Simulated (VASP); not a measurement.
# La3Ir (Pnma) in VASP: single point with PBEsol

Aim: the single point of La3Ir with PBEsol.

Everything below comes from runs of VASP 6.6.1. Logs are shortened: lines on timing, memory, paths and dates and some standing lists are left out, and cuts for length are marked.

### Step 1. The cell of the first run

The structure is orthorhombic, space group Pnma (No. 62). The conventional cell has a = 7.301 Å, b = 9.968 Å, c = 6.505 Å, α = 90.00°, β = 90.00°, γ = 90.00°. Within 4.0 Å of La (site symmetry 1) lie 3 Ir at 2.89 to 3.53 Å and 11 La at 3.55 to 3.99 Å. La (site symmetry m) has 3 Ir at 2.85 to 3.92 Å and 12 La at 3.69 to 3.99 Å within 4.0 Å. Ir (site symmetry m) has 9 La at 2.85 to 3.92 Å within 4.0 Å.

### Step 2. Single point, PBEsol

The input, INCAR:

```
SYSTEM = La3Ir
ALGO = Normal ; EDIFF = 1E-7
ENCUT = 520 ; GGA = PS
ISIF = 2 ; ISMEAR = -1
KPAR = 4 ; LASPH = .True.
LCHARG = .True. ; LREAL = Auto
LVHAR = .True. ; LWAVE = .False.
NBANDS = 98 ; NELM = 60
PREC = Accurate ; SIGMA = 0.05
```

The input, KPOINTS:

```
k-points
0
Gamma
  6 4 6
  0 0 0
```

The input, POSCAR:

```
La3Ir
1.0
    7.3012474789      0.0000000000      0.0000000000
    0.0000000000      9.9675036741      0.0000000000
    0.0000000000      0.0000000000      6.5050175537
La Ir
12 4
Direct
    0.6694096772      0.0657023126      0.3316214215
    0.1694096772      0.4342976874      0.1683785785
    0.3305903228      0.5657023126      0.6683785785
    0.8305903228      0.9342976874      0.8316214215
    0.3305903228      0.9342976874      0.6683785785
    0.8305903228      0.5657023126      0.8316214215
    0.6694096772      0.4342976874      0.3316214215
    0.1694096772      0.0657023126      0.1683785785
    0.5373464603      0.2500000000      0.8547722288
    0.0373464603      0.2500000000      0.6452277712
    0.4626535397      0.7500000000      0.1452277712
    0.9626535397      0.7500000000      0.3547722288
    0.8763535697      0.2500000000      0.0708530580
    0.3763535697      0.2500000000      0.4291469420
    0.1236464303      0.7500000000      0.9291469420
    0.6236464303      0.7500000000      0.5708530580
```

Potentials or basis: VASP PAW PBE potentials, release 64 (La, Ir).

Command:

```
> cat potpaw_PBE.64/La/POTCAR potpaw_PBE.64/Ir/POTCAR > POTCAR
> mpirun -np 4 vasp_std > vasp.out
```

OUTCAR:

```text
SYSTEM = La3Ir
   EDIFF = 1E-7
   ENCUT = 520
   GGA = PS
   ISIF = 2
   ISMEAR = -1
   LASPH = .True.
   LREAL = Auto
   NELM = 60
   PREC = Accurate

 ion  position               nearest neighbor table
   1  0.669  0.066  0.332-  14 2.89  13 2.92  16 3.53   5 3.55   7 3.67
   2  0.169  0.434  0.168-  13 2.89  14 2.92  15 3.53   6 3.55   8 3.67
   3  0.331  0.566  0.668-  16 2.89  15 2.92  14 3.53   7 3.55   5 3.67
   4  0.831  0.934  0.832-  15 2.89  16 2.92  13 3.53   8 3.55   6 3.67
   5  0.331  0.934  0.668-  16 2.89  15 2.92  14 3.53   1 3.55   3 3.67
   6  0.831  0.566  0.832-  15 2.89  16 2.92  13 3.53   2 3.55   4 3.67
   7  0.669  0.434  0.332-  14 2.89  13 2.92  16 3.53   3 3.55   1 3.67
   8  0.169  0.066  0.168-  13 2.89  14 2.92  15 3.53   4 3.55   2 3.67
   9  0.537  0.250  0.855-  13 2.85  14 3.01
  10  0.037  0.250  0.645-  14 2.85  13 3.01
  11  0.463  0.750  0.145-  15 2.85  16 3.01
  12  0.963  0.750  0.355-  16 2.85  15 3.01
  13  0.876  0.250  0.071-   9 2.85   8 2.89   2 2.89   1 2.92   7 2.92  10 3.01   4 3.53   6 3.53

  14  0.376  0.250  0.429-  10 2.85   7 2.89   1 2.89   8 2.92   2 2.92   9 3.01   3 3.53   5 3.53

  15  0.124  0.750  0.929-  11 2.85   6 2.89   4 2.89   3 2.92   5 2.92  12 3.01   2 3.53   8 3.53

  16  0.624  0.750  0.571-  12 2.85   5 2.89   3 2.89   6 2.92   4 2.92  11 3.01   1 3.53   7 3.53

  LATTYP: Found a simple orthorhombic cell.
 ALAT       =     6.5050175537
 B/A-ratio  =     1.1224024253
 C/A-ratio  =     1.5322792893

  Lattice vectors:

 A1 = (   0.0000000000,   0.0000000000,   6.5050175537)
 A2 = (   7.3012474789,   0.0000000000,   0.0000000000)
 A3 = (   0.0000000000,   9.9675036741,   0.0000000000)

Analysis of symmetry for initial positions (statically):
=====================================================================
 Subroutine PRICEL returns:
 Original cell was already a primitive cell.

 Routine SETGRP: Setting up the symmetry group for a
 simple orthorhombic supercell.

 Subroutine GETGRP returns: Found  8 space group operations
 (whereof  2 operations were pure point group operations)
 out of a pool of  8 trial point group operations.

The static configuration has the point symmetry S_2 .
 The point group associated with its full space group is D_2h.

Analysis of symmetry for dynamics (positions and initial velocities):
=====================================================================
 Subroutine PRICEL returns:
 Original cell was already a primitive cell.

 Routine SETGRP: Setting up the symmetry group for a
 simple orthorhombic supercell.

 Subroutine GETGRP returns: Found  8 space group operations
 (whereof  2 operations were pure point group operations)
 out of a pool of  8 trial point group operations.

The dynamic configuration has the point symmetry S_2 .
 The point group associated with its full space group is D_2h.

 Subroutine INISYM returns: Found  8 space group operations
 (whereof  2 operations are pure point group operations),
 and found     1 'primitive' translations

----------------------------------------------------------------------------------------

                                     Primitive cell

  volume of cell :     473.4040

  direct lattice vectors                    reciprocal lattice vectors
     7.301247479  0.000000000  0.000000000     0.136962896  0.000000000  0.000000000
     0.000000000  9.967503674  0.000000000     0.000000000  0.100326023  0.000000000
     0.000000000  0.000000000  6.505017554     0.000000000  0.000000000  0.153727487

  length of vectors
     7.301247479  9.967503674  6.505017554     0.136962896  0.100326023  0.153727487

  position of ions in fractional coordinates (direct lattice)
     0.669409677  0.065702313  0.331621422
     0.169409677  0.434297687  0.168378578
     0.330590323  0.565702313  0.668378578
     0.830590323  0.934297687  0.831621422
     0.330590323  0.934297687  0.668378578
     0.830590323  0.565702313  0.831621422
[... 8 lines left out ...]
     0.123646430  0.750000000  0.929146942
     0.623646430  0.750000000  0.570853058

  ion indices of the primitive-cell ions
   primitive index   ion index
                 1           1
                 2           2
                 3           3
                 4           4
                 5           5
                 6           6
[... 8 lines left out ...]
                15          15
                16          16

----------------------------------------------------------------------------------------

 KPOINTS: k-points

Automatic generation of k-mesh.
 Grid dimensions read from file:
 generate k-points for:    6    4    6

 Generating k-lattice:

  Cartesian coordinates                     Fractional coordinates (reciprocal lattice)
     0.022827149  0.000000000  0.000000000     0.166666667  0.000000000  0.000000000
     0.000000000  0.025081506  0.000000000     0.000000000  0.250000000  0.000000000
     0.000000000  0.000000000  0.025621248     0.000000000  0.000000000  0.166666667

  Length of vectors
     0.022827149  0.025081506  0.025621248

  Shift w.r.t. Gamma in fractional coordinates (k-lattice)
     0.000000000  0.000000000  0.000000000

 Subroutine IBZKPT returns following result:
 ===========================================

 Found     48 irreducible k-points:

 Following reciprocal coordinates:
            Coordinates               Weight
  0.000000  0.000000  0.000000      1.000000
  0.166667  0.000000  0.000000      2.000000
  0.333333  0.000000  0.000000      2.000000
  0.500000  0.000000  0.000000      1.000000
  0.000000  0.250000  0.000000      2.000000
  0.166667  0.250000  0.000000      4.000000
[... 16 lines left out ...]
  0.333333  0.500000  0.166667      4.000000
  0.500000  0.500000  0.166667      2.000000
 [... further k-points ...]
   k-points           NKPTS =     48   k-points in BZ     NKDIM =     48   number of bands    NBANDS=     98
   number of dos      NEDOS =    301   number of ions     NIONS =     16
   total plane-waves  NPLWV = 207360
   dimension x,y,z NGX =    54 NGY =   80 NGZ =   48
   dimension x,y,z NGXF=   108 NGYF=  160 NGZF=   96
   ions per type =              12   4
   NGX,Y,Z   is equivalent  to a cutoff of  12.30, 13.34, 12.27 a.u.
   NGXF,Y,Z  is equivalent  to a cutoff of  24.59, 26.69, 24.53 a.u.
 SYSTEM =  La3Ir
   PREC   = accura    normal or accurate (medium, high low for compatibility)
   ISTART =      0    job   : 0-new  1-cont  2-samecut
   ICHARG =      2    charge: 1-file 2-atom 10-const
   ISPIN  =      1    spin polarized calculation?
   LNONCOLLINEAR =      F non collinear calculations
   LSORBIT =      F    spin-orbit coupling
   LASPH  =      T    aspherical Exc in radial PAW
   ENCUT  =  520.0 eV  38.22 Ry    6.18 a.u.  13.58 18.53 12.10*2*pi/ulx,y,z
   NELM   =     60;   NELMIN=  2; NELMDL= -5     # of ELM steps
   EDIFF  = 0.1E-06   stopping-criterion for ELM
   LREAL  =      T    real-space projection
   EDIFFG = 0.1E-05   stopping-criterion for IOM
   NSW    =      0    number of steps for IOM
   IBRION =     -1    ionic relax: 0-MD 1-quasi-New 2-CG
   NFREE  =      0    steps in history (QN), initial steepest desc. (CG)
   ISIF   =      2    stress and relaxation
   ISYM   =      2    0-nonsym 1-usesym 2-fastsym
   POTIM  = 0.5000    time-step for ionic-motion
   TEBEG  =    0.0;   TEEND  =   0.0 temperature during run
   PSTRESS=    0.0 pullay stress
   NELECT =     168.0000    total number of electrons
   NUPDOWN=      -1.0000    fix difference up-down
   EMIN   =  10.00;   EMAX   =-10.00  energy-range for DOS
   EFERMI =   0.00;   METHOD = LEGACY
   ISMEAR =    -1;   SIGMA  =   0.05  broadening in eV -4-tet -1-fermi 0-gaus
   EFERMI_NEDOS =   21; number of points for ismear=-14 and -15
   IALGO  =     38    algorithm
   IMIX   =      4    mixing-type and parameters
     AMIX     =   0.40;   BMIX     =  1.00
     AMIX_MAG =   1.60;   BMIX_MAG =  1.00
  volume/ion in A,a.u.               =      29.59       199.67
  Fermi-wavevector in a.u.,A,eV,Ry     =   1.159046  2.190279 18.277893  1.343387
  Thomas-Fermi vector in A             =   2.295642
   LORBIT       =      0    0 simple, 1 ext, 2 COOP (PROOUT), +10 PAW based schemes
   GGA     = PS    functional components
   LHFCALC =     F    Hartree Fock is set to
   AEXX    =    0.0000 exact exchange contribution
   IVDW    =     0    specifies the selected vdW correction
   LEPSILON=     F    determine dielectric tensor
   LRPA    =     F    only Hartree local field effects (RPA)
 non-spin polarized calculation
  energy-cutoff  :      520.00
  volume of cell :      473.40
 maximum number of plane-waves:     12808
   NGX = 27   NGY = 37   NGZ = 25

 number of electron     168.0000003 magnetization

 Free energy of the ion-electron system (eV)
  ---------------------------------------------------
  ext. energy  EPLUGINS =         0.00000000
  ---------------------------------------------------
  free energy    TOTEN  =      -110.65307618 eV

  energy without entropy =     -110.48999158  energy(sigma->0) =     -110.57153388

 E-fermi :   8.4868     XC(G=0): -10.4323

 val. band max:        8.4813848881   @ k =   0.3333   0.0000   0.5000
 cond. band min:       8.4873599228   @ k =   0.0000   0.0000   0.0000
 fundamental gap:      0.0059750347
 Fermi energy:         8.4867706347

 k-point     1 :       0.0000    0.0000    0.0000
  band No.  band energies     occupation
      1     -24.1144      2.00000
      2     -23.9870      2.00000
      3     -23.9816      2.00000
      4     -23.9478      2.00000
      5     -23.9385      2.00000
      6     -23.9081      2.00000
[... 88 lines left out ...]
     95       9.5787      0.00000
     96       9.7195      0.00000

 k-point     2 :       0.1667    0.0000    0.0000
  band No.  band energies     occupation
      1     -24.1059      2.00000
      2     -23.9811      2.00000
      3     -23.9785      2.00000
      4     -23.9685      2.00000
      5     -23.9400      2.00000
      6     -23.9004      2.00000
[... 2167 lines left out ...]
     95       9.5020      0.00000
     96       9.5042      0.00000

 k-point    24 :       0.5000    0.5000    0.1667
  band No.  band energies     occupation
      1     -24.0086      2.00000
      2     -24.0086      2.00000
      3     -24.0086      2.00000
      4     -24.0086      2.00000
      5     -23.9157      2.00000
      6     -23.9157      2.00000
[... 88 lines left out ...]
     95       9.4106      0.00000
     96       9.4112      0.00000

 [... further k-points ...]

 [bands above 96 left out]

------------------------ aborting loop because EDIFF is reached ----------------------------------------

  FORCE on cell =-STRESS in cart. coord.  units (eV):
  Direction    XX          YY          ZZ          XY          YZ          ZX
  --------------------------------------------------------------------------------------
  -------------------------------------------------------------------------------------
  Total        0.0500890      0.1345395      0.0671109      0.0000000      0.0000000     -0.0000000
  in kB        0.1695201      0.4553322      0.2271284      0.0000000      0.0000000     -0.0000000
  external PRESSURE =       0.2839936 kB  Pullay stress =       0.0000000 kB

 VOLUME and BASIS-vectors are now :
 -----------------------------------------------------------------------------
  energy-cutoff  :      520.00
  volume of cell :      473.40
      direct lattice vectors                 reciprocal lattice vectors
     7.301247479  0.000000000  0.000000000     0.136962896  0.000000000  0.000000000
     0.000000000  9.967503674  0.000000000     0.000000000  0.100326023  0.000000000
     0.000000000  0.000000000  6.505017554     0.000000000  0.000000000  0.153727487

 POSITION                                       TOTAL-FORCE (eV/Angst)
 -----------------------------------------------------------------------------------
      4.88753      0.65489      2.15720         0.006010     -0.000215     -0.004810
      1.23690      4.32886      1.09531         0.006010      0.000215      0.004810
      2.41372      5.63864      4.34781        -0.006010     -0.000215      0.004810
      6.06435      9.31262      5.40971        -0.006010      0.000215     -0.004810
      2.41372      9.31262      4.34781        -0.006010      0.000215      0.004810
      6.06435      5.63864      5.40971        -0.006010     -0.000215     -0.004810
[... 8 lines left out ...]
      0.90277      7.47563      6.04412         0.001471      0.000000      0.003565
      4.55340      7.47563      3.71341         0.001471      0.000000     -0.003565
 -----------------------------------------------------------------------------------
    total drift:                                0.000000      0.000000     -0.000000

  FREE ENERGIE OF THE ION-ELECTRON SYSTEM (eV)
  ---------------------------------------------------
  free  energy   TOTEN  =      -110.6530761758 eV

  energy  without entropy=     -110.4899915794  energy(sigma->0) =     -110.57153388
```

It took 27 min on 4 MPI ranks of Intel Xeon Platinum 8375C at 2.90GHz (Ice Lake), shared host; peak memory 1.4 GiB.

Results:

| Quantity | Value |
| --- | --- |
| Free energy | -110.6531 eV |
| Pressure | 0.0 GPa |
| Largest force | 0.010 eV/Å |
| Band gap on the k mesh | zero (bands 84 and 85 overlap by 0.25 eV) |

Forces in eV/Å, atoms in the order of the input:
```
La   0.006  0.000 -0.005
La   0.006  0.000  0.005
La  -0.006  0.000  0.005
La  -0.006  0.000 -0.005
La  -0.006  0.000  0.005
La  -0.006  0.000 -0.005
La   0.006  0.000 -0.005
La   0.006  0.000  0.005
La  -0.008  0.000 -0.006
La  -0.008  0.000  0.006
La   0.008  0.000  0.006
La   0.008  0.000 -0.006
Ir  -0.001  0.000 -0.004
Ir  -0.001  0.000  0.004
Ir   0.001  0.000  0.004
Ir   0.001  0.000 -0.004
```

Levels at points of the mesh, in eV from the Fermi level:
| k point | band 82 | band 83 | band 84 | band 85 | band 86 | band 87 |
| --- | --- | --- | --- | --- | --- | --- |
| (0.00, 0.00, 0.00) | -0.21 | -0.19 | -0.18 | -0.12 | 0.00 | 0.40 |
| (0.50, 0.00, 0.00) | -0.39 | 0.09 | 0.09 | 0.20 | 0.20 | 0.32 |
| (0.00, 0.50, 0.00) | -0.54 | -0.14 | -0.14 | 0.14 | 0.14 | 0.48 |
| (0.50, 0.50, 0.00) | -0.15 | -0.15 | -0.15 | 0.35 | 0.35 | 0.35 |
| (0.00, 0.00, 0.50) | -0.54 | -0.15 | -0.15 | -0.11 | -0.11 | 0.34 |
| (0.50, 0.00, 0.50) | -0.46 | -0.37 | -0.37 | 0.20 | 0.20 | 0.43 |
| (0.00, 0.50, 0.50) | -0.45 | -0.16 | -0.16 | 0.08 | 0.08 | 0.26 |
| (0.50, 0.50, 0.50) | -0.29 | -0.29 | -0.29 | 0.29 | 0.29 | 0.29 |

Caveat: the PAW data sets were made with another functional, which shifts forces and pressure a little; spin-orbit coupling is left out, which moves the levels of the heavy elements.
